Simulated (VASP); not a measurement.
A run of VASP 6.6.1:

File INCAR:

```
  PREC = Accurate
  ENCUT = 520
  EDIFF = 1E-6
  ISMEAR = 0
  SIGMA = 0.1
  LREAL = False
  LASPH = True
  NELM = 80
  ALGO = Normal
  ISIF = 2
  LWAVE = False
  LCHARG = True
  GGA = PE
  LELF = True
  LVHAR = True
  NBANDS = 12
```

KPOINTS

```
regular mesh
0
Gamma
  14 14 14
```

Contents of POSCAR:

```
AlOs
1.0
    2.8973232111      0.0000000000      0.0000000000
    0.0000000000      2.8973232111      0.0000000000
    0.0000000000      0.0000000000      2.8973232111
Al Os
1 1
Direct
    0.0000000000      0.0000000000      0.0000000000
    0.5000000000      0.5000000000      0.5000000000
```

Potentials or basis: VASP PAW PBE potentials, release 64 (Al, Os).

Launch:

```sh
$ cat potpaw_PBE.64/Al/POTCAR potpaw_PBE.64/Os/POTCAR > POTCAR
$ mpirun -np 1 vasp_std > vasp.out
```

Hardware: 1 thread of Intel(R) Xeon(R) Platinum 8259CL CPU @ 2.50GHz (Skylake/Cascade Lake), on a shared host.

Problem. How long does it take, and how much memory?

Solution. Run time: 26 s on 1 thread of Intel(R) Xeon(R) Platinum 8259CL CPU @ 2.50GHz (Skylake/Cascade Lake), on a shared host, peak memory 0.17 GiB. Counts: scf iterations 11, k points 120.
